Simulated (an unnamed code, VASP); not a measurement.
# BaMn2Bi2: VASP beside the unnamed code, part 2 of 2

Wanted: the spread between two codes on one cell, functional and k mesh. The cell is taken from a series of runs on this material, whose earlier steps may have relaxed, scaled, displaced or heated it; both programs get it as it stands.

VASP 6.6.1 and the unnamed code.

So far: The starting structure; the unnamed code: relaxation of cell and atoms, PBE.

### 3. VASP: relaxation of cell and atoms, PBE

Level of this step: PBE, spin-polarised from an antiferromagnetic start; plane waves and PAW (Ba_sv, Mn_pv, Bi_d) (VASP).

The same cell, functional, mesh and smearing now go to VASP, with its own data sets.

Lines of VASP's logs that name or quote its potential files are left out.

The input, INCAR:

```
SYSTEM = BaMn2Bi2
PREC = Accurate
ENCUT = 500
EDIFF = 1E-07
NELM = 200
ISMEAR = 0
SIGMA = 0.01
LREAL = .FALSE.
ALGO = Normal
GGA = PE
NBANDS = 43
ISPIN = 2
MAGMOM = 0 3.89 -3.89 0 0
LASPH = .TRUE.
LMAXMIX = 4
LORBIT = 11
LWAVE = .FALSE.
LCHARG = .FALSE.
ISIF = 3
IBRION = 2
NSW = 80
EDIFFG = -0.005
GGA_COMPAT = .FALSE.
NELMIN = 4
KPAR = 2
```

The input, POSCAR:

```
BaMn2Bi2
1.0
   -2.2462850000      2.2462850000      7.2781800000
    2.2462850000     -2.2462850000      7.2781800000
    2.2462850000      2.2462850000     -7.2781800000
Ba Mn Bi
1 2 2
Direct
    0.0000000000      0.0000000000      0.0000000000
    0.2500000000      0.7500000000      0.5000000000
    0.7500000000      0.2500000000      0.5000000000
    0.3667879882      0.3667879882      0.0000000000
    0.6332120118      0.6332120118      0.0000000000
```

The input, KPOINTS:

```
Automatic mesh
0
Gamma
10 10 10
0 0 0
```

Potentials, in the order of the species: Ba_sv, Mn_pv and Bi_d (PBE family, release 64).

Command:

```
$ mpirun -np 2 vasp_std
```

Numbers of over 12 decimals in the logs are rounded to 6 here.

Log:

```text
[banner, memory and clock lines left out]
running    2 mpi-ranks, on    1 nodes
 distrk:  each k-point on    1 cores,    2 groups
 distr:  one band on    1 cores,    1 groups

 POSCAR found type information on POSCAR BaMnBi
 POSCAR found :  3 types and       5 ions
 LDA part: xc-table for (Slater+PW92), standard interpolation
 POSCAR, INCAR and KPOINTS ok, starting setup
 FFT: planning ... GRIDC
 FFT: planning ... GRID_SOFT
 FFT: planning ... GRID
 WAVECAR not read
 entering main loop
       N       E                     dE             d eps       ncg     rms          rms(c)
DAV:   1     0.787501752574E+03    0.78750E+03   -0.34422E+04 17582   0.171E+03
DAV:   2     0.554927986702E+02   -0.73201E+03   -0.70710E+03 17739   0.504E+02
DAV:   3    -0.264151117546E+02   -0.81908E+02   -0.78986E+02 19811   0.180E+02
DAV:   4    -0.307253464673E+02   -0.43102E+01   -0.42329E+01 23041   0.408E+01
DAV:   5    -0.309525029028E+02   -0.22716E+00   -0.22662E+00 25451   0.820E+00    0.139E+01
DAV:   6    -0.338506199949E+02   -0.28981E+01   -0.37601E+01 20189   0.416E+01    0.305E+01
DAV:   7    -0.283828371573E+02    0.54678E+01   -0.32431E+01 19509   0.312E+01    0.768E+00
DAV:   8    -0.287256565394E+02   -0.34282E+00   -0.16017E+00 20737   0.526E+00    0.446E+00
DAV:   9    -0.286914758133E+02    0.34181E-01   -0.60494E-01 21650   0.569E+00    0.204E+00
DAV:  10    -0.287104444935E+02   -0.18969E-01   -0.16006E-01 18782   0.185E+00    0.149E+00
DAV:  11    -0.287149158133E+02   -0.44713E-02   -0.17788E-02 20309   0.117E+00    0.463E-01
DAV:  12    -0.287162132927E+02   -0.12975E-02   -0.68495E-03 20663   0.453E-01    0.139E-01
DAV:  13    -0.287163576856E+02   -0.14439E-03   -0.84130E-04 23050   0.168E-01    0.866E-02
DAV:  14    -0.287164204420E+02   -0.62756E-04   -0.30016E-04 21608   0.134E-01    0.193E-02
DAV:  15    -0.287164227611E+02   -0.23191E-05   -0.33917E-05 21917   0.343E-02    0.101E-02
DAV:  16    -0.287164227771E+02   -0.16018E-07   -0.60050E-06 22047   0.129E-02    0.776E-03
DAV:  17    -0.287164228718E+02   -0.94680E-07   -0.16032E-06 17984   0.107E-02    0.233E-03
DAV:  18    -0.287164230534E+02   -0.18161E-06   -0.43715E-07 18141   0.341E-03    0.145E-03
DAV:  19    -0.287164230590E+02   -0.55625E-08   -0.53750E-08 10473   0.153E-03
   1 F= -.28716423E+02 E0= -.28716423E+02  d E =-.287164E+02  mag=    -0.0000
[...]
2 F= -.28716700E+02 E0= -.28716700E+02  d E =-.276481E-03  mag=     0.0000
[...]
3 F= -.28716732E+02 E0= -.28716732E+02  d E =-.308960E-03  mag=     0.0000
[...]
4 F= -.28716839E+02 E0= -.28716839E+02  d E =-.107288E-03  mag=    -0.0000
 trial-energy change:   -0.000107  1 .order   -0.000105   -0.000139   -0.000071
 step:   1.9539(harm=  2.2265)  dis= 0.00338  next Energy=   -28.716869 (dE=-0.137E-03)
 bond charge predicted
       N       E                     dE             d eps       ncg     rms          rms(c)
DAV:   1    -0.287178919672E+02   -0.10527E-02   -0.50023E-02 24289   0.149E+00    0.276E-01
DAV:   2    -0.287176420309E+02    0.24994E-03   -0.11097E-02 20103   0.863E-01    0.336E-01
DAV:   3    -0.287169077650E+02    0.73427E-03   -0.24067E-03 20366   0.413E-01    0.441E-02
DAV:   4    -0.287168967299E+02    0.11035E-04   -0.35767E-04 21905   0.107E-01    0.354E-02
DAV:   5    -0.287168799875E+02    0.16742E-04   -0.88982E-05 22131   0.774E-02    0.109E-02
DAV:   6    -0.287168782023E+02    0.17851E-05   -0.75953E-06 23220   0.130E-02    0.498E-03
DAV:   7    -0.287168773781E+02    0.82424E-06   -0.83736E-07 22911   0.564E-03    0.227E-03
DAV:   8    -0.287168771394E+02    0.23870E-06   -0.10780E-07 13458   0.193E-03    0.112E-03
DAV:   9    -0.287168769521E+02    0.18727E-06   -0.66454E-08 10097   0.162E-03    0.363E-04
DAV:  10    -0.287168769956E+02   -0.43421E-07   -0.19652E-08  9711   0.118E-03
   5 F= -.28716877E+02 E0= -.28716877E+02  d E =-.144976E-03  mag=     0.0000
 curvature:  -1.33 expect dE=-0.322E-05 dE for cont linesearch -0.236E-05
 trial: gam=-0.06793 g(F)=  0.218E-05 g(S)=  0.246E-06 ort = 0.170E-04 (trialstep = 0.126E+01)
 search vector abs. value=  0.862E-06
 reached required accuracy - stopping structural energy minimisation
```

OUTCAR, selected parts (step 3):

```text
ion  position               nearest neighbor table
   1  0.000  0.000  0.000-   5 3.72   4 3.72   5 3.72   4 3.72   4 3.72   5 3.72   5 3.72   4 3.72

  LATTYP: Found a body centered tetragonal cell.
 ALAT       =     4.4925700000
 C/A-ratio  =     3.2400964259

 Subroutine GETGRP returns: Found 16 space group operations
 (whereof 16 operations were pure point group operations)

The static configuration has the point symmetry D_4h.

 Found    102 irreducible k-points:

   k-points           NKPTS =    102   k-points in BZ     NKDIM =    102   number of bands    NBANDS=     43

   dimension x,y,z NGX =    60 NGY =   60 NGZ =   60
   dimension x,y,z NGXF=   120 NGYF=  120 NGZF=  120

   ENCUT  =  500.0 eV  36.75 Ry    6.06 a.u.  14.48 14.48 14.48*2*pi/ulx,y,z

   NELECT =      66.0000    total number of electrons

 k-points in reciprocal lattice and weights: Automatic mesh
   0.00000000  0.00000000  0.00000000       0.001
   0.10000000  0.00000000 -0.00000000       0.008
   0.20000000  0.00000000 -0.00000000       0.008
   0.30000000  0.00000000  0.00000000       0.008
   0.40000000  0.00000000 -0.00000000       0.008
   0.50000000  0.00000000 -0.00000000       0.004
   0.10000000  0.10000000 -0.00000000       0.008
   0.20000000  0.10000000 -0.00000000       0.016
   0.30000000  0.10000000 -0.00000000       0.016
[...]
-0.40000000 -0.40000000  0.40000000       0.002
   0.50000000  0.50000000  0.50000000       0.001

 average (electrostatic) potential at core
       1 -35.3134       2 -69.3979       3 -69.3979       4-104.7983       5-104.7983

 E-fermi :   5.5950

 spin component 1
 k-point     1 :       0.0000    0.0000    0.0000
  band No.  band energies     occupation
    ...
     29       3.9528      1.00000
     30       3.9528      1.00000
     31       5.2696      1.00000
     32       5.2696      1.00000
     33       5.5048      1.00000
     34       5.9039      0.00000
     35       6.0542      0.00000
     36       6.6414      0.00000
     37       6.6845      0.00000
     38       7.4429      0.00000
    ...

 k-point     2 :       0.1000    0.0000   -0.0000
  band No.  band energies     occupation
    ...
     29       3.7129      1.00000
     30       4.0099      1.00000
     31       4.8074      1.00000
     32       5.2294      1.00000
     33       5.4605      1.00000
     34       6.0217      0.00000
     35       6.1612      0.00000
     36       6.6461      0.00000
     37       6.8092      0.00000
     38       7.4742      0.00000
    ...

 k-point     3 :       0.2000    0.0000   -0.0000
  band No.  band energies     occupation
    ...
     29       3.2628      1.00000
     30       4.1545      1.00000
     31       4.2084      1.00000
     32       5.1220      1.00000
     33       5.3009      1.00000
     34       6.1943      0.00000
     35       6.2640      0.00000
     36       6.6807      0.00000
     37       6.9545      0.00000
     38       7.2505      0.00000
    ...

 k-point     4 :       0.3000    0.0000    0.0000
  band No.  band energies     occupation
    ...
     29       3.0713      1.00000
     30       3.8851      1.00000
     31       4.3191      1.00000
     32       4.9980      1.00000
     33       5.0576      1.00000
     34       6.1851      0.00000
     35       6.3543      0.00000
     36       6.7219      0.00000
     37       7.0742      0.00000
     38       7.1024      0.00000
    ...

 k-point     5 :       0.4000    0.0000   -0.0000
  band No.  band energies     occupation
    ...
     29       2.9951      1.00000
     30       3.8415      1.00000
     31       4.4249      1.00000
     32       4.7862      1.00000
     33       4.9271      1.00000
     34       6.0817      0.00000
     35       6.4165      0.00000
     36       6.6534      0.00000
     37       6.9495      0.00000
     38       7.2578      0.00000
    ...

 k-point     6 :       0.5000    0.0000   -0.0000
  band No.  band energies     occupation
    ...
     29       2.9494      1.00000
     30       3.9011      1.00000
     31       4.4517      1.00000
     32       4.6300      1.00000
     33       4.9151      1.00000
     34       6.0194      0.00000
     35       6.4264      0.00000
     36       6.6077      0.00000
     37       6.8918      0.00000
     38       7.4292      0.00000
    ...

  Total       -0.0008379     -0.0008379      0.0049111      0.0000000      0.0000000      0.0000000
  in kB       -0.0091447     -0.0091447      0.0535981      0.0000000      0.0000000      0.0000000
  external PRESSURE =       0.0117695 kB  Pullay stress =       0.0000000 kB

  energy-cutoff  :      500.00
  volume of cell :      146.80
      direct lattice vectors                 reciprocal lattice vectors
    -2.246226770  2.246226770  7.274005984     0.000000000  0.222595513  0.068737914
     2.246226770 -2.246226770  7.274005984     0.222595513  0.000000000  0.068737914
     2.246226770  2.246226770 -7.274005984     0.222595513  0.222595513  0.000000000

 POSITION                                       TOTAL-FORCE (eV/Angst)
 -----------------------------------------------------------------------------------
      0.00000      0.00000      0.00000        -0.000000     -0.000000     -0.000000
      2.24623      0.00000      3.63700        -0.000000     -0.000000     -0.000000
      0.00000      2.24623      3.63700        -0.000000     -0.000000     -0.000000
      0.00000      0.00000      5.32888         0.000000      0.000000     -0.004748
      0.00000      0.00000      9.21913         0.000000      0.000000      0.004748
 -----------------------------------------------------------------------------------
    total drift:                               -0.000000     -0.000000      0.000000

  FREE ENERGIE OF THE ION-ELECTRON SYSTEM (eV)
  ---------------------------------------------------
  free  energy   TOTEN  =       -28.7168769956 eV

  energy  without entropy=      -28.7168769956  energy(sigma->0) =      -28.71687700

 reached required accuracy - stopping structural energy minimisation

 total charge
# of ion       s       p       d       tot
------------------------------------------
    1        2.009   5.592   0.280   7.881
    2        0.264   6.184   4.968  11.416
    3        0.264   6.184   4.968  11.416
    4        1.442   1.670   9.898  13.010
    5        1.442   1.670   9.898  13.010
--------------------------------------------------
tot          5.421  21.300  30.011  56.733

 magnetization (x)
# of ion       s       p       d       tot
------------------------------------------
    1        0.000   0.000   0.000   0.000
    2        0.050   0.048   3.752   3.850
    3       -0.050  -0.048  -3.752  -3.850
    4        0.000   0.000   0.000   0.000
    5        0.000   0.000   0.000   0.000
--------------------------------------------------
tot          0.000   0.000   0.000   0.000

[... 1 further part left out ...]
```

The magnetic state follows from one typed start and may not be the lowest. Harder data sets than Ba_sv exist (the GW ones), and pressures, volumes and forces can shift noticeably with them. The run keeps the 16 symmetry operations of its start, so it cannot find a distortion of lower symmetry.

### 4. Differences

Known differences besides the potentials themselves: VASP starts from the moments at which the unnamed code ended; the data sets hold 70 valence electrons in the unnamed code (on its default PAW (the set named soft_2) files) and 66 in VASP; the cutoff is 420 eV in the unnamed code and 500 eV in VASP; the unnamed code adds a Pulay correction to the stress that steers its cell, VASP none; site moments are counted in spheres of each program's own size. Total energies have different zeros and are not compared.

Both answers:

| quantity | unnamed code | VASP | difference |
| --- | --- | --- | --- |
| volume (Å³) | 146.04 | 146.81 | -0.52 % |
| edge a after relaxation, in the typed setting (Å) | 7.935 | 7.937 | -0.03 % |
| moment on Mn2 (μB) | 3.89 | 3.85 | +0.04 |
| moment on Mn3 (μB) | -3.89 | -3.85 | -0.04 |

### 5. Summary of results

- difference in volume (relaxation of cell and atoms, PBE): -0.52 %

The difference in volume is -0.52 % (relaxation of cell and atoms, PBE), within the 1.2 % picked in this series as the mark of a large difference, as far as the stopping tolerances let one tell. The data sets hold unlike numbers of valence electrons (70 in the unnamed code and 66 in VASP), so part of the differences may come from the potentials. Such differences can come from data sets, numerical settings and the points named under the comparisons, not from the functional's error against experiment.

[Lines on the potential files, build, host, timing and source positions are cut from VASP's logs without a mark.]

[Logs are printed without paths, hosts, clocks, repeated set-up lines and the standing remarks that a program may print on its own settings, such as how far it seeks lower states.]

[Hosts, paths, dates, database ids (printed as entryN), source tags and the programs' standing remarks are cut or masked in the printed files.]

[VASP runs that did not converge can be left out without a line of their own.]
